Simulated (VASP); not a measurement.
# Bi2Pd (I4/mmm) in VASP: electric field gradients with PBEsol

Aim: the electric field gradients of Bi2Pd with PBEsol.

Everything below comes from runs of VASP 6.6.1. Logs are shortened: lines on timing, memory, paths and dates and some standing lists are left out, and cuts for length are marked.

## (1) The cell of the first run

The structure is tetragonal, space group I4/mmm (No. 139). The conventional cell has a = 3.362 Å, b = 3.362 Å, c = 13.113 Å, α = 90.00°, β = 90.00°, γ = 90.00°. Within 3.9 Å of Bi (site symmetry 4mm) lie 4 Pd at 2.98 Å and 9 Bi at 3.36 to 3.80 Å. Pd (site symmetry 4/mmm) has 8 Bi at 2.98 Å and 4 Pd at 3.36 Å within 3.9 Å.

## (2) Electric field gradients, PBEsol (zz strain of +1 %)

Contents of INCAR:

```
PREC = Accurate
ENCUT = 520
EDIFF = 1E-8
ISMEAR = -1
SIGMA = 0.08
LREAL = False
LASPH = True
NELM = 80
ALGO = Normal
ISIF = 2
LWAVE = False
LCHARG = False
GGA = PS
LEFG = True
NBANDS = 27
```

Contents of KPOINTS:

```
regular mesh
0
Gamma
  15 15 15
```

Contents of POSCAR:

```
Bi2Pd
1.0
   -1.6810000000      1.6810000000      6.5564150000
    1.6810000000     -1.6810000000      6.5564150000
    1.6810000000      1.6810000000     -6.5564150000
Bi Pd
2 1
Direct
    0.3630000000      0.3630000000      0.0000000000
    0.6370000000      0.6370000000      0.0000000000
    0.0000000000      0.0000000000      0.0000000000
```

Potentials or basis: VASP PAW PBE potentials, release 64 (Bi_d, Pd).

Run with:

```bash
cat potpaw_PBE.64/Bi_d/POTCAR potpaw_PBE.64/Pd/POTCAR > POTCAR
mpirun -np 1 vasp_std > vasp.out
```

OUTCAR:

```text
PREC = Accurate
   ENCUT = 520
   EDIFF = 1E-8
   ISMEAR = -1
   LREAL = False
   LASPH = True
   NELM = 80
   ISIF = 2
   GGA = PS

 ion  position               nearest neighbor table
   1  0.363  0.363  0.000-   3 2.98   3 2.98   3 2.98   3 2.98   2 3.59   2 3.80   2 3.80   2 3.80
                             2 3.80
   2  0.637  0.637  0.000-   3 2.98   3 2.98   3 2.98   3 2.98   1 3.59   1 3.80   1 3.80   1 3.80
                             1 3.80
   3  0.000  0.000  0.000-   1 2.98   2 2.98   2 2.98   2 2.98   1 2.98   1 2.98   2 2.98   1 2.98

  LATTYP: Found a body centered tetragonal cell.
 ALAT       =     3.3620000000
 C/A-ratio  =     3.9003063653

  Lattice vectors:

 A1 = (  -1.6810000000,   1.6810000000,   6.5564150000)
 A2 = (   1.6810000000,  -1.6810000000,   6.5564150000)
 A3 = (   1.6810000000,   1.6810000000,  -6.5564150000)

Analysis of symmetry for initial positions (statically):
=====================================================================
 Subroutine PRICEL returns:
 Original cell was already a primitive cell.

 Routine SETGRP: Setting up the symmetry group for a
 body centered tetragonal supercell.

 Subroutine GETGRP returns: Found 16 space group operations
 (whereof 16 operations were pure point group operations)
 out of a pool of 16 trial point group operations.

The static configuration has the point symmetry D_4h.

Analysis of symmetry for dynamics (positions and initial velocities):
=====================================================================
 Subroutine PRICEL returns:
 Original cell was already a primitive cell.

 Routine SETGRP: Setting up the symmetry group for a
 body centered tetragonal supercell.

 Subroutine GETGRP returns: Found 16 space group operations
 (whereof 16 operations were pure point group operations)
 out of a pool of 16 trial point group operations.

The dynamic configuration has the point symmetry D_4h.

 Subroutine INISYM returns: Found 16 space group operations
 (whereof 16 operations are pure point group operations),
 and found     1 'primitive' translations

----------------------------------------------------------------------------------------

                                     Primitive cell

[... 134 lines left out ...]
  ext. energy  EPLUGINS =         0.00000000
  ---------------------------------------------------
  free energy    TOTEN  =       -15.27216134 eV

  energy without entropy =      -15.24552446  energy(sigma->0) =      -15.25884290

 E-fermi :   8.8317     XC(G=0): -11.1814

 val. band max:        8.8289039312   @ k =  -0.4000   0.4000   0.0000
 cond. band min:       8.8392304160   @ k =  -0.4667   0.3333  -0.0000
 fundamental gap:      0.0103264848
 Fermi energy:         8.8316709702

 k-point     1 :       0.0000    0.0000    0.0000
  band No.  band energies     occupation
      1     -14.3454      2.00000
      2     -14.3368      2.00000
      3     -14.2591      2.00000
      4     -14.2090      2.00000
      5     -14.1482      2.00000
      6     -14.1482      2.00000
[... 709 lines left out ...]
     26      17.5711      0.00000
     27      17.8714      0.00000

 [... further k-points ...]

------------------------ aborting loop because EDIFF is reached ----------------------------------------

  FORCE on cell =-STRESS in cart. coord.  units (eV):
  Direction    XX          YY          ZZ          XY          YZ          ZX
  --------------------------------------------------------------------------------------
  -------------------------------------------------------------------------------------
  Total       -0.8295784     -0.8295784     -1.1839666      0.0000000      0.0000000      0.0000000
  in kB      -17.9351979    -17.9351979    -25.5969482      0.0000000      0.0000000      0.0000000
  external PRESSURE =     -20.4891146 kB  Pullay stress =       0.0000000 kB

 VOLUME and BASIS-vectors are now :
 -----------------------------------------------------------------------------
  energy-cutoff  :      520.00
  volume of cell :       74.11
      direct lattice vectors                 reciprocal lattice vectors
    -1.681000000  1.681000000  6.556415000     0.000000000  0.297441999  0.076261188
     1.681000000 -1.681000000  6.556415000     0.297441999  0.000000000  0.076261188
     1.681000000  1.681000000 -6.556415000     0.297441999  0.297441999  0.000000000

 POSITION                                       TOTAL-FORCE (eV/Angst)
 -----------------------------------------------------------------------------------
      0.00000      0.00000      4.75996         0.000000      0.000000      0.185196
      0.00000      0.00000      8.35287        -0.000000     -0.000000     -0.185196
      0.00000      0.00000      0.00000         0.000000      0.000000     -0.000000
 -----------------------------------------------------------------------------------
    total drift:                                0.000000      0.000000     -0.000000

  FREE ENERGIE OF THE ION-ELECTRON SYSTEM (eV)
  ---------------------------------------------------
  free  energy   TOTEN  =       -15.2721613357 eV

  energy  without entropy=      -15.2455244648  energy(sigma->0) =      -15.25884290

 Electric field gradients (V/A^2)
---------------------------------------------------------------------
 ion       V_xx      V_yy      V_zz      V_xy      V_xz      V_yz
---------------------------------------------------------------------
   1     -13.771   -13.771    27.542    -0.001    -0.001    -0.001
   2     -13.771   -13.771    27.542    -0.001    -0.001    -0.001
   3       6.696     6.696   -13.393     0.001     0.000     0.000
---------------------------------------------------------------------

 Electric field gradients after diagonalization (V/A^2)
 (convention: |V_zz| > |V_xx| > |V_yy|)
----------------------------------------------------------------------
 ion       V_xx      V_yy      V_zz     asymmetry (V_yy - V_xx)/ V_zz
----------------------------------------------------------------------
   1     -13.772   -13.770    27.542       0.000
   2     -13.772   -13.770    27.542       0.000
   3       6.697     6.696   -13.393       0.000
----------------------------------------------------------------------

           NMR quadrupolar parameters

 Cq : quadrupolar parameter    Cq=e*Q*V_zz/h
 eta: asymmetry parameters     (V_yy - V_xx)/ V_zz
 Q  : nuclear electric quadrupole moment in mb (millibarn)
----------------------------------------------------------------------
 ion       Cq(MHz)       eta       Q (mb)
----------------------------------------------------------------------
   1       0.067       0.000       1.000
   2       0.067       0.000       1.000
   3      -0.032       0.000       1.000
----------------------------------------------------------------------
```

OSZICAR:

```text
N       E                     dE             d eps       ncg     rms          rms(c)
DAV:   1     0.417673485625E+03    0.41767E+03   -0.20600E+04 15571   0.181E+03
DAV:   2     0.222750709211E+02   -0.39540E+03   -0.38624E+03 15688   0.480E+02
DAV:   3    -0.141880599336E+02   -0.36463E+02   -0.35908E+02 18502   0.156E+02
DAV:   4    -0.154407907608E+02   -0.12527E+01   -0.12500E+01 18259   0.298E+01
DAV:   5    -0.154985483209E+02   -0.57758E-01   -0.57753E-01 21290   0.594E+00    0.429E+00
DAV:   6    -0.153155735764E+02    0.18297E+00   -0.28651E-01 17759   0.426E+00    0.217E+00
DAV:   7    -0.152782503108E+02    0.37323E-01   -0.13132E-01 18391   0.273E+00    0.767E-01
DAV:   8    -0.152731115966E+02    0.51387E-02   -0.44013E-02 16508   0.135E+00    0.378E-01
DAV:   9    -0.152722177655E+02    0.89383E-03   -0.51453E-03 20214   0.623E-01    0.687E-02
DAV:  10    -0.152721620743E+02    0.55691E-04   -0.44174E-04 16956   0.160E-01    0.298E-02
DAV:  11    -0.152721625410E+02   -0.46668E-06   -0.66608E-05 20992   0.591E-02    0.523E-03
DAV:  12    -0.152721619451E+02    0.59588E-06   -0.42221E-06 19868   0.165E-02    0.262E-03
DAV:  13    -0.152721614695E+02    0.47556E-06   -0.28636E-07 19350   0.358E-03    0.547E-04
DAV:  14    -0.152721613593E+02    0.11020E-06   -0.11585E-08 10309   0.921E-04    0.227E-04
DAV:  15    -0.152721613370E+02    0.22354E-07   -0.34914E-09  8949   0.702E-04    0.220E-05
DAV:  16    -0.152721613357E+02    0.12251E-08   -0.72129E-10  8730   0.240E-04
   1 F= -.15272161E+02 E0= -.15258843E+02  d E =-.266369E-01
```

Run time: 24 min. Hardware: 1 thread of AMD EPYC 9R45 (Zen 5), shared host; peak memory 0.73 GiB.

Results:

| Property | Result |
| --- | --- |
| Free energy | -15.2722 eV |
| Pressure | -2.0 GPa |
| Largest force | 0.185 eV/Å |
| Band gap on the k mesh | zero (band 20 reaches 11.36 eV, above the bottom of band 21 at 8.18 eV) |

Forces on the atoms (eV/Å):
```
Bi   0.000  0.000  0.185
Bi   0.000  0.000 -0.185
Pd   0.000  0.000  0.000
```

Stress tensor (GPa, compression positive):
```
-1.79  0.00  0.00
 0.00 -1.79  0.00
 0.00  0.00 -2.56
```

Levels at points of the mesh, in eV from the Fermi level:
```csv
k point,band 16,band 17,band 18,band 19,band 20,band 21,band 22,band 23,band 24,band 25
"(0.00, 0.00, 0.00)",-3.08,-2.77,-2.47,1.55,2.53,2.53,3.18,3.18,4.46,6.02
```

Electric field gradients, principal values (V/Å²):
```csv
atom,least,middle,greatest (by size)
1 Bi,-13.770,-13.772,27.542
2 Bi,-13.770,-13.772,27.542
3 Pd,6.696,6.697,-13.393
```

Caveat: the cell differs from its parent crystal (zz strain of +1 %); without QUAD_EFG the Cq values of the log hold for a quadrupole moment of 1 mb, not for the nuclei; the PAW data sets were made with another functional, which shifts forces and pressure a little; spin-orbit coupling is left out, which moves the levels of the heavy elements.
